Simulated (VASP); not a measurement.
# HfSi under strain, part 3 of 4

Aim: follow the pressure of HfSi through compression, expansion and shear. All runs use PBEsol. Left out of this account: 1 further run (self-consistent run: a reference on another mesh). The start is a cell from a database of measured crystal structures.

VASP 6.6.1; PBEsol; plane waves and PAW (Hf_pv, Si).

Still holding for the runs below: Spin-orbit coupling is off here; with elements this heavy it splits and shifts levels by tenths of an eV or more.

So far, pressure (GPa): step 2 (bands, cell as listed) -2.56; step 3 (cell volume +4.0 %) -8.05; step 4 (cell volume +8.0 %) -12.5.

## Step 5: Bands, sheared, principal strains -2.3, +0.4, +1.9 %

The cell is sheared at fixed volume, which lowers its symmetry.

File INCAR:

```
SYSTEM = HfSi
PREC = Accurate
ENCUT = 400
EDIFF = 1E-06
NELM = 100
ISMEAR = -1
SIGMA = 0.05
LREAL = .FALSE.
ALGO = Normal
GGA = PS
NBANDS = 48
LASPH = .TRUE.
LORBIT = 11
LWAVE = .FALSE.
LCHARG = .FALSE.
KPAR = 8
```

File POSCAR:

```
HfSi
1.0
    6.8702740000      0.0136990000     -0.1116580000
    0.0075000000      3.8141220000     -0.0334290000
   -0.0846550000     -0.0462890000      5.1811960000
Hf Si
4 4
Direct
    0.1780000000      0.2500000000      0.1240000000
    0.3220000000      0.7500000000      0.6240000000
    0.6780000000      0.2500000000      0.3760000000
    0.8220000000      0.7500000000      0.8760000000
    0.0400000000      0.2500000000      0.6300000000
    0.4600000000      0.7500000000      0.1300000000
    0.5400000000      0.2500000000      0.8700000000
    0.9600000000      0.7500000000      0.3700000000
```

File KPOINTS:

```
Automatic mesh
0
Gamma
5 8 6
0 0 0
```

File KPOINTS_OPT:

```
Line mode
12
Line-mode
Reciprocal
 -0.50000000   0.00000000   0.00000000 X
  0.00000000   0.00000000   0.00000000 GAMMA

  0.00000000   0.00000000   0.00000000 GAMMA
  0.00000000  -0.50000000   0.00000000 Y

 -0.50000000  -0.50000000   0.00000000 L
  0.00000000   0.00000000   0.00000000 GAMMA

  0.00000000   0.00000000   0.00000000 GAMMA
  0.00000000   0.00000000   0.50000000 Z

 -0.50000000   0.00000000   0.50000000 N
  0.00000000   0.00000000   0.00000000 GAMMA

  0.00000000   0.00000000   0.00000000 GAMMA
  0.00000000  -0.50000000   0.50000000 M

 -0.50000000  -0.50000000   0.50000000 R
  0.00000000   0.00000000   0.00000000 GAMMA
```

PAW data sets: Hf_pv and Si (PBE family, release 64).

On the command line:

```sh
$ mpirun -np 8 vasp_std
```

The log of the run:

```text
[... set-up lines as in an earlier step ...]
 entering main loop
       N       E                     dE             d eps       ncg     rms          rms(c)
DAV:   1     0.180584065934E+03    0.18058E+03   -0.23705E+04 11768   0.889E+02
DAV:   2    -0.639254044444E+02   -0.24451E+03   -0.23177E+03 13912   0.247E+02
DAV:   3    -0.751415256850E+02   -0.11216E+02   -0.11060E+02 15056   0.387E+01
DAV:   4    -0.752764852352E+02   -0.13496E+00   -0.13471E+00 14560   0.490E+00
DAV:   5    -0.752781260484E+02   -0.16408E-02   -0.16405E-02 14464   0.515E-01    0.922E+01
DAV:   6    -0.723397070150E+02    0.29384E+01   -0.56918E+00 13920   0.748E+00    0.574E+01
DAV:   7    -0.721482495616E+02    0.19146E+00   -0.31567E+00 14720   0.605E+00    0.755E+00
DAV:   8    -0.720214433288E+02    0.12681E+00   -0.44862E-01 13296   0.230E+00    0.165E+00
DAV:   9    -0.720204455988E+02    0.99773E-03   -0.54482E-02 14672   0.880E-01    0.513E-01
DAV:  10    -0.720201392809E+02    0.30632E-03   -0.26797E-03 14288   0.214E-01    0.158E-01
DAV:  11    -0.720201225949E+02    0.16686E-04   -0.27974E-04 14192   0.584E-02    0.988E-02
DAV:  12    -0.720201196803E+02    0.29146E-05   -0.19144E-05 14152   0.197E-02    0.199E-02
DAV:  13    -0.720201185152E+02    0.11651E-05   -0.42035E-06 13824   0.856E-03    0.878E-03
DAV:  14    -0.720201182706E+02    0.24468E-06   -0.57319E-07  8336   0.304E-03
   1 F= -.72020118E+02 E0= -.72012078E+02  d E =-.160800E-01
 Start KPOINTS_OPT (optional k-point list driver)
k-point batch [1-84\84]
       N       E                     dE             ncg
DAV:   1    -0.127779407255E+05   -0.68673E+05     8152
DAV:   2    -0.332727145433E+05   -0.20495E+05     9520
DAV:   3    -0.342740250107E+05   -0.10013E+04    10400
DAV:   4    -0.342885452173E+05   -0.14520E+02    10000
DAV:   5    -0.342887532835E+05   -0.20807E+00    10072
DAV:   6    -0.342887576104E+05   -0.43269E-02    10200
DAV:   7    -0.342887577106E+05   -0.10022E-03    10168
DAV:   8    -0.342887577132E+05   -0.25597E-05     7664
DAV:   9    -0.342887577134E+05   -0.17906E-06     6640
```

Run time: 59 s. Hardware: 8 MPI ranks of Intel Xeon Platinum 8488C (Sapphire Rapids), shared host; peak memory 5.9 GiB; 7.4 min of CPU time.

Parts of OUTCAR (step 5):

```text
   k-points           NKPTS =    122   k-points in BZ     NKDIM =    122   number of bands    NBANDS=     48

   ENCUT  =  400.0 eV  29.40 Ry    5.42 a.u.  11.21  6.22  8.45*2*pi/ulx,y,z

   NELECT =      56.0000    total number of electrons

 E-fermi :   7.3889

 k-point     1 :       0.0000    0.0000    0.0000
  band No.  band energies     occupation
    ...
     24       5.1125      2.00000
     25       6.5366      2.00000
     26       7.0176      1.99881
     27       7.0794      1.99591
     28       7.1485      1.98379
     29       7.5723      0.04978
     30       8.1138      0.00000
     31       8.3143      0.00000
     32       8.5239      0.00000
     33       8.7732      0.00000
    ...

  Total       -2.4448415     -2.9915436     -0.3004990     -0.3765017      1.2811725      3.1304540
  in kB      -28.8611373    -35.3149076     -3.5473636     -4.4445693     15.1241279     36.9547318
  external PRESSURE =     -22.5744695 kB  Pullay stress =       0.0000000 kB

 POSITION                                       TOTAL-FORCE (eV/Angst)
 -----------------------------------------------------------------------------------
      1.21429      0.95023      0.61424        -0.204770     -0.019198      0.202838
      2.16503      2.83612      3.17204         0.269487     -0.034843     -0.128926
      4.62809      0.94541      1.86407        -0.269487      0.034843      0.128926
      5.57883      2.83130      4.42187         0.204770      0.019198     -0.202838
      0.22335      0.92492      3.25133         0.213910      0.042153      0.796027
      3.15495      2.86088      0.59712        -0.229066      0.010683      0.751927
      3.63817      0.92066      4.43899         0.229066     -0.010683     -0.751927
      6.56977      2.85662      1.78478        -0.213910     -0.042153     -0.796027
 -----------------------------------------------------------------------------------
    total drift:                               -0.000000      0.000000     -0.000000

  FREE ENERGIE OF THE ION-ELECTRON SYSTEM (eV)
  ---------------------------------------------------
  free  energy   TOTEN  =       -72.0201182706 eV

  energy  without entropy=      -72.0040382942  energy(sigma->0) =      -72.01207828

[... 1 part as in an earlier step ...]

[... 14 further parts left out ...]
```

The path and its labels are those of the sheared lattice, so a letter need not mean the same point as in the unstrained cell.

Numbers from this step:

```yaml
scf_cycles: 14
irreducible_k_points: 122
symmetry_operations: 2
free_energy_toten: -72.0201 eV
energy_at_zero_smearing: -72.0121 eV
fermi_energy: 7.389 eV
pressure: -2.257 GPa
```

Electronic bands along the path, in eV, zero at the Fermi level; # counts the bands kept:

```csv
point,#13,#14,#15,#16,#17,#18,#19,#20
X,-0.85,-0.85,-0.69,-0.64,0.07,0.18,0.92,1.06
0.45 of the way,-0.88,-0.77,-0.68,-0.07,0.09,0.56,0.71,0.96
Γ,-0.85,-0.37,-0.31,-0.24,0.18,0.72,0.93,1.14
0.45 of the way,-1.36,-1.18,-0.99,-0.93,0.52,1.55,1.80,1.94
Y,-1.95,-1.95,-1.55,-1.54,1.98,2.00,2.65,2.67
jump to L,-1.93,-1.91,-1.72,-1.71,2.74,2.74,2.83,2.87
0.45 of the way,-1.89,-1.60,-1.11,-0.88,0.92,1.62,1.95,2.32
Γ,-0.85,-0.37,-0.31,-0.24,0.18,0.72,0.93,1.14
0.45 of the way,-0.75,-0.39,-0.29,-0.23,-0.16,0.48,0.63,1.43
Z,-1.34,-1.24,-0.18,-0.16,0.69,0.84,0.85,0.93
jump to N,-1.45,-1.30,-0.73,-0.58,0.46,0.60,1.15,1.29
0.45 of the way,-0.98,-0.92,-0.60,-0.30,0.12,0.30,0.95,1.27
Γ,-0.85,-0.37,-0.31,-0.24,0.18,0.72,0.93,1.14
0.45 of the way,-1.59,-1.49,-0.50,-0.07,0.62,0.73,1.43,1.68
M,-0.73,-0.69,-0.51,-0.41,0.03,0.12,0.89,1.01
jump to R,-1.62,-1.59,-1.55,-1.53,1.88,1.94,2.01,2.07
0.45 of the way,-1.71,-1.36,-0.94,-0.64,0.59,1.30,1.50,1.82
Γ,-0.85,-0.37,-0.31,-0.24,0.18,0.72,0.93,1.14
```

Of the projections kept (Hf, Si), the largest for each band there; the rest of the weight can lie on other orbitals:

```csv
point,#13,#14,#15,#16,#17,#18,#19,#20
X,Hf 0.86,Hf 0.84,Hf 0.85,Hf 0.88,Hf 0.71,Hf 0.76,Hf 0.95,Hf 0.95
Γ,Hf 0.93,Hf 0.77,Hf 0.99,Hf 0.97,Hf 0.69,Hf 0.91,Hf 0.96,Hf 0.90
Y,Hf 0.88,Hf 0.88,Hf 0.91,Hf 0.91,Hf 0.97,Hf 0.97,Hf 0.80,Hf 0.80
L,Hf 0.88,Hf 0.89,Hf 0.88,Hf 0.88,Hf 0.96,Hf 0.96,Hf 0.95,Hf 0.96
Γ,Hf 0.93,Hf 0.77,Hf 0.99,Hf 0.97,Hf 0.69,Hf 0.91,Hf 0.96,Hf 0.90
Z,Hf 0.73,Hf 0.74,Hf 0.83,Hf 0.84,Hf 0.73,Hf 0.82,Hf 0.91,Hf 0.83
```

Force by atom:

```csv
atom,x (eV/Å),y (eV/Å),z (eV/Å),size
Hf1,-0.205,-0.019,0.203,0.289
Hf2,0.269,-0.035,-0.129,0.301
Hf3,-0.269,0.035,0.129,0.301
Hf4,0.205,0.019,-0.203,0.289
Si5,0.214,0.042,0.796,0.825
Si6,-0.229,0.011,0.752,0.786
Si7,0.229,-0.011,-0.752,0.786
Si8,-0.214,-0.042,-0.796,0.825
```

 The pressure is -2.26 GPa, and the symmetry operations fall from 8 to 2.

## Step 6: Bands, volume times 0.96

The cell is compressed evenly, with fractional positions held.

INCAR is that of step 5.

Changes to POSCAR since step 5:

```diff
@@ -2,5 +2,5 @@
 1.0
-    6.8702740000      0.0136990000     -0.1116580000
-    0.0075000000      3.8141220000     -0.0334290000
-   -0.0846550000     -0.0462890000      5.1811960000
+    6.7958939920      0.0000000000      0.0000000000
+    0.0000000000      3.7210207777      0.0000000000
+    0.0000000000      0.0000000000      5.1524102657
 Hf Si
```

KPOINTS is that of step 5.

File KPOINTS_OPT:

```
Line mode
12
Line-mode
Reciprocal
  0.00000000   0.00000000   0.00000000 GAMMA
  0.00000000   0.50000000   0.00000000 X

  0.00000000   0.50000000   0.00000000 X
  0.00000000   0.50000000   0.50000000 S

  0.00000000   0.50000000   0.50000000 S
  0.00000000   0.00000000   0.50000000 Y

  0.00000000   0.00000000   0.50000000 Y
  0.00000000   0.00000000   0.00000000 GAMMA

  0.00000000   0.00000000   0.00000000 GAMMA
  0.50000000   0.00000000   0.00000000 Z

  0.50000000   0.00000000   0.00000000 Z
  0.50000000   0.50000000   0.00000000 U

  0.50000000   0.50000000   0.00000000 U
  0.50000000   0.50000000   0.50000000 R

  0.50000000   0.50000000   0.50000000 R
  0.50000000   0.00000000   0.50000000 T

  0.50000000   0.00000000   0.50000000 T
  0.50000000   0.00000000   0.00000000 Z

  0.00000000   0.00000000   0.50000000 Y
  0.50000000   0.00000000   0.50000000 T

  0.50000000   0.50000000   0.00000000 U
  0.00000000   0.50000000   0.00000000 X

  0.00000000   0.50000000   0.50000000 S
  0.50000000   0.50000000   0.50000000 R
```

On the command line:

```sh
$ mpirun -np 8 vasp_std
```

The log of the run:

```text
[... set-up lines as in an earlier step ...]
 entering main loop
       N       E                     dE             d eps       ncg     rms          rms(c)
DAV:   1     0.183244878725E+03    0.18324E+03   -0.23678E+04  5792   0.893E+02
DAV:   2    -0.636417522709E+02   -0.24689E+03   -0.23396E+03  6808   0.249E+02
DAV:   3    -0.750476632042E+02   -0.11406E+02   -0.11237E+02  7376   0.393E+01
DAV:   4    -0.751838330198E+02   -0.13617E+00   -0.13593E+00  7088   0.492E+00
DAV:   5    -0.751854149607E+02   -0.15819E-02   -0.15817E-02  7064   0.505E-01    0.977E+01
DAV:   6    -0.723762163125E+02    0.28092E+01   -0.52935E+00  6856   0.737E+00    0.607E+01
DAV:   7    -0.721896485157E+02    0.18657E+00   -0.30878E+00  7120   0.605E+00    0.769E+00
DAV:   8    -0.720615596927E+02    0.12809E+00   -0.46023E-01  6488   0.231E+00    0.166E+00
DAV:   9    -0.720611720352E+02    0.38766E-03   -0.47389E-02  7088   0.788E-01    0.411E-01
DAV:  10    -0.720610078045E+02    0.16423E-03   -0.10253E-03  6784   0.116E-01    0.125E-01
DAV:  11    -0.720610037213E+02    0.40832E-05   -0.77252E-05  7248   0.307E-02    0.504E-02
DAV:  12    -0.720610034680E+02    0.25326E-06   -0.40612E-06  6280   0.691E-03
   1 F= -.72061003E+02 E0= -.72052984E+02  d E =-.160392E-01
 Start KPOINTS_OPT (optional k-point list driver)
k-point batch [1-60\144]
       N       E                     dE             ncg
DAV:   1    -0.102846082759E+05   -0.60396E+05     5808
DAV:   2    -0.251962118412E+05   -0.14912E+05     6800
DAV:   3    -0.259035928961E+05   -0.70738E+03     7424
DAV:   4    -0.259128975665E+05   -0.93047E+01     7136
DAV:   5    -0.259130220851E+05   -0.12452E+00     7072
DAV:   6    -0.259130246977E+05   -0.26126E-02     7224
DAV:   7    -0.259130247665E+05   -0.68818E-04     7136
DAV:   8    -0.259130247685E+05   -0.19926E-05     5584
DAV:   9    -0.259130247686E+05   -0.11057E-06     4544
[...]
k-point batch [121-144\144]
       N       E                     dE             ncg
DAV:   1     0.312230489278E+05   -0.41877E+05     2320
DAV:   2     0.250321674218E+05   -0.61909E+04     2776
DAV:   3     0.247427323663E+05   -0.28944E+03     3008
DAV:   4     0.247393228260E+05   -0.34095E+01     2912
DAV:   5     0.247392846941E+05   -0.38132E-01     2816
DAV:   6     0.247392840637E+05   -0.63037E-03     2976
DAV:   7     0.247392840516E+05   -0.12039E-04     2792
DAV:   8     0.247392840514E+05   -0.25612E-06     2184
```

It took 38 s on 8 MPI ranks; peak memory 3.5 GiB.

Parts of OUTCAR (step 6):

```text
   ENCUT  =  400.0 eV  29.40 Ry    5.42 a.u.  11.08  6.07  8.40*2*pi/ulx,y,z

   NELECT =      56.0000    total number of electrons

 E-fermi :   7.7737

 k-point     1 :       0.0000    0.0000    0.0000
  band No.  band energies     occupation
    ...
     24       5.4089      2.00000
     25       6.9437      2.00000
     26       7.4257      1.99810
     27       7.4289      1.99798
     28       7.5235      1.98666
     29       8.0417      0.00936
     30       8.5231      0.00000
     31       8.7243      0.00000
     32       8.8536      0.00000
     33       9.2348      0.00000
    ...

  Total        2.7832106      4.1366480      3.4200231      0.0000000     -0.0000000      0.0000000
  in kB       34.2245329     50.8674570     42.0552769      0.0000000     -0.0000000      0.0000000
  external PRESSURE =      42.3824222 kB  Pullay stress =       0.0000000 kB

 POSITION                                       TOTAL-FORCE (eV/Angst)
 -----------------------------------------------------------------------------------
      1.20967      0.93026      0.63890        -0.358711     -0.000000     -0.039686
      2.18828      2.79077      3.21510         0.358711     -0.000000     -0.039686
      4.60762      0.93026      1.93731        -0.358711      0.000000      0.039686
      5.58622      2.79077      4.51351         0.358711      0.000000      0.039686
      0.27184      0.93026      3.24602         0.232292     -0.000000      0.883191
      3.12611      2.79077      0.66981        -0.232292     -0.000000      0.883191
      3.66978      0.93026      4.48260         0.232292     -0.000000     -0.883191
      6.52406      2.79077      1.90639        -0.232292     -0.000000     -0.883191
 -----------------------------------------------------------------------------------
    total drift:                               -0.000000      0.000000      0.000000

  FREE ENERGIE OF THE ION-ELECTRON SYSTEM (eV)
  ---------------------------------------------------
  free  energy   TOTEN  =       -72.0610034680 eV

  energy  without entropy=      -72.0449642211  energy(sigma->0) =      -72.05298384

[... 4 parts as in an earlier step ...]

[... 12 further parts left out ...]
```

Numbers from this step:

```yaml
scf_cycles: 12
irreducible_k_points: 60
symmetry_operations: 8
free_energy_toten: -72.0610 eV
energy_at_zero_smearing: -72.0530 eV
fermi_energy: 7.774 eV
pressure: 4.238 GPa
```

The electronic bands at the labelled points (eV, zero at the Fermi level; # counts the bands kept):

```csv
point,#11,#12,#13,#14,#15,#16,#17,#18
Γ,-0.83,-0.35,-0.34,-0.25,0.27,0.75,0.95,1.08
0.45 of the way,-1.37,-1.34,-1.04,-0.98,0.59,1.64,1.82,1.97
X,-2.04,-2.04,-1.60,-1.60,2.10,2.10,2.76,2.76
0.55 of the way,-1.46,-1.46,-1.06,-1.06,0.81,0.81,2.08,2.08
S,-0.80,-0.80,-0.56,-0.56,-0.02,-0.02,0.89,0.89
0.55 of the way,-1.78,-1.78,0.14,0.14,0.67,0.67,1.36,1.36
Y,-1.35,-1.35,-0.08,-0.08,0.90,0.90,0.91,0.91
0.45 of the way,-1.05,-0.35,-0.21,-0.15,-0.11,0.55,0.64,1.50
Γ,-0.83,-0.35,-0.34,-0.25,0.27,0.75,0.95,1.08
0.45 of the way,-0.82,-0.75,-0.65,-0.02,0.28,0.47,0.77,1.14
Z,-0.79,-0.79,-0.75,-0.75,0.16,0.16,1.07,1.07
0.45 of the way,-1.70,-1.70,-0.94,-0.94,1.26,1.26,1.96,1.96
U,-1.91,-1.91,-1.91,-1.91,3.06,3.06,3.06,3.06
0.55 of the way,-1.77,-1.77,-1.77,-1.77,2.35,2.35,2.35,2.35
R,-1.69,-1.69,-1.69,-1.69,2.00,2.00,2.00,2.00
0.55 of the way,-1.51,-1.51,-0.71,-0.71,0.88,0.88,1.07,1.07
T,-1.37,-1.37,-0.63,-0.63,0.54,0.54,1.32,1.32
0.55 of the way,-1.09,-1.09,-0.60,-0.60,0.59,0.59,0.80,0.80
Z,-0.79,-0.79,-0.75,-0.75,0.16,0.16,1.07,1.07
jump to Y,-1.35,-1.35,-0.08,-0.08,0.90,0.90,0.91,0.91
0.55 of the way,-1.42,-1.42,-0.43,-0.43,0.63,0.63,1.17,1.17
T,-1.37,-1.37,-0.63,-0.63,0.54,0.54,1.32,1.32
jump to U,-1.91,-1.91,-1.91,-1.91,3.06,3.06,3.06,3.06
0.45 of the way,-1.98,-1.98,-1.75,-1.75,2.56,2.56,2.87,2.87
X,-2.04,-2.04,-1.60,-1.60,2.10,2.10,2.76,2.76
jump to S,-0.80,-0.80,-0.56,-0.56,-0.02,-0.02,0.89,0.89
```

Of the projections kept (Hf, Si), the largest for each band there; the rest of the weight can lie on other orbitals:

```csv
point,#11,#12,#13,#14,#15,#16,#17,#18
Γ,Hf 0.93,Hf 0.97,Hf 0.77,Hf 1.00,Hf 0.75,Hf 0.91,Hf 0.97,Hf 0.90
X,Hf 0.88,Hf 0.88,Hf 0.91,Hf 0.91,Hf 0.98,Hf 0.98,Hf 0.80,Hf 0.80
S,Hf 0.86,Hf 0.86,Hf 0.91,Hf 0.91,Hf 0.95,Hf 0.95,Hf 0.82,Hf 0.82
Y,Hf 0.75,Hf 0.75,Hf 0.83,Hf 0.83,Hf 0.70,Hf 0.70,Hf 0.96,Hf 0.96
Γ,Hf 0.93,Hf 0.97,Hf 0.77,Hf 1.00,Hf 0.75,Hf 0.91,Hf 0.97,Hf 0.90
Z,Hf 0.87,Hf 0.87,Hf 0.88,Hf 0.88,Hf 0.73,Hf 0.73,Hf 0.95,Hf 0.95
```

Force by atom:

```csv
atom,x (eV/Å),y (eV/Å),z (eV/Å),size
Hf1,-0.359,0.000,-0.040,0.361
Hf2,0.359,0.000,-0.040,0.361
Hf3,-0.359,0.000,0.040,0.361
Hf4,0.359,0.000,0.040,0.361
Si5,0.232,0.000,0.883,0.913
Si6,-0.232,0.000,0.883,0.913
Si7,0.232,0.000,-0.883,0.913
Si8,-0.232,0.000,-0.883,0.913
```

 The pressure is 4.24 GPa.

Between step 2 and this run (cell volume -4.0 %) the value for the pressure moves from -2.56 GPa to 4.24 GPa.

[end of part 3 of 4]

[Lines on the potential files, build, host, timing and source positions are cut from VASP's logs without a mark.]

[Logs are printed without paths, hosts, clocks, repeated set-up lines and the standing remarks that a program may print on its own settings, such as how far it seeks lower states.]

[Hosts, paths, dates, database ids (printed as entryN), source tags and the programs' standing remarks are cut or masked in the printed files.]

[A measured line is paired with the nearest computed mode of its activity, which favours agreement.]

[In band tables of VASP the shares of atoms and orbitals are scaled to a sum of 1 inside the atoms' spheres.]
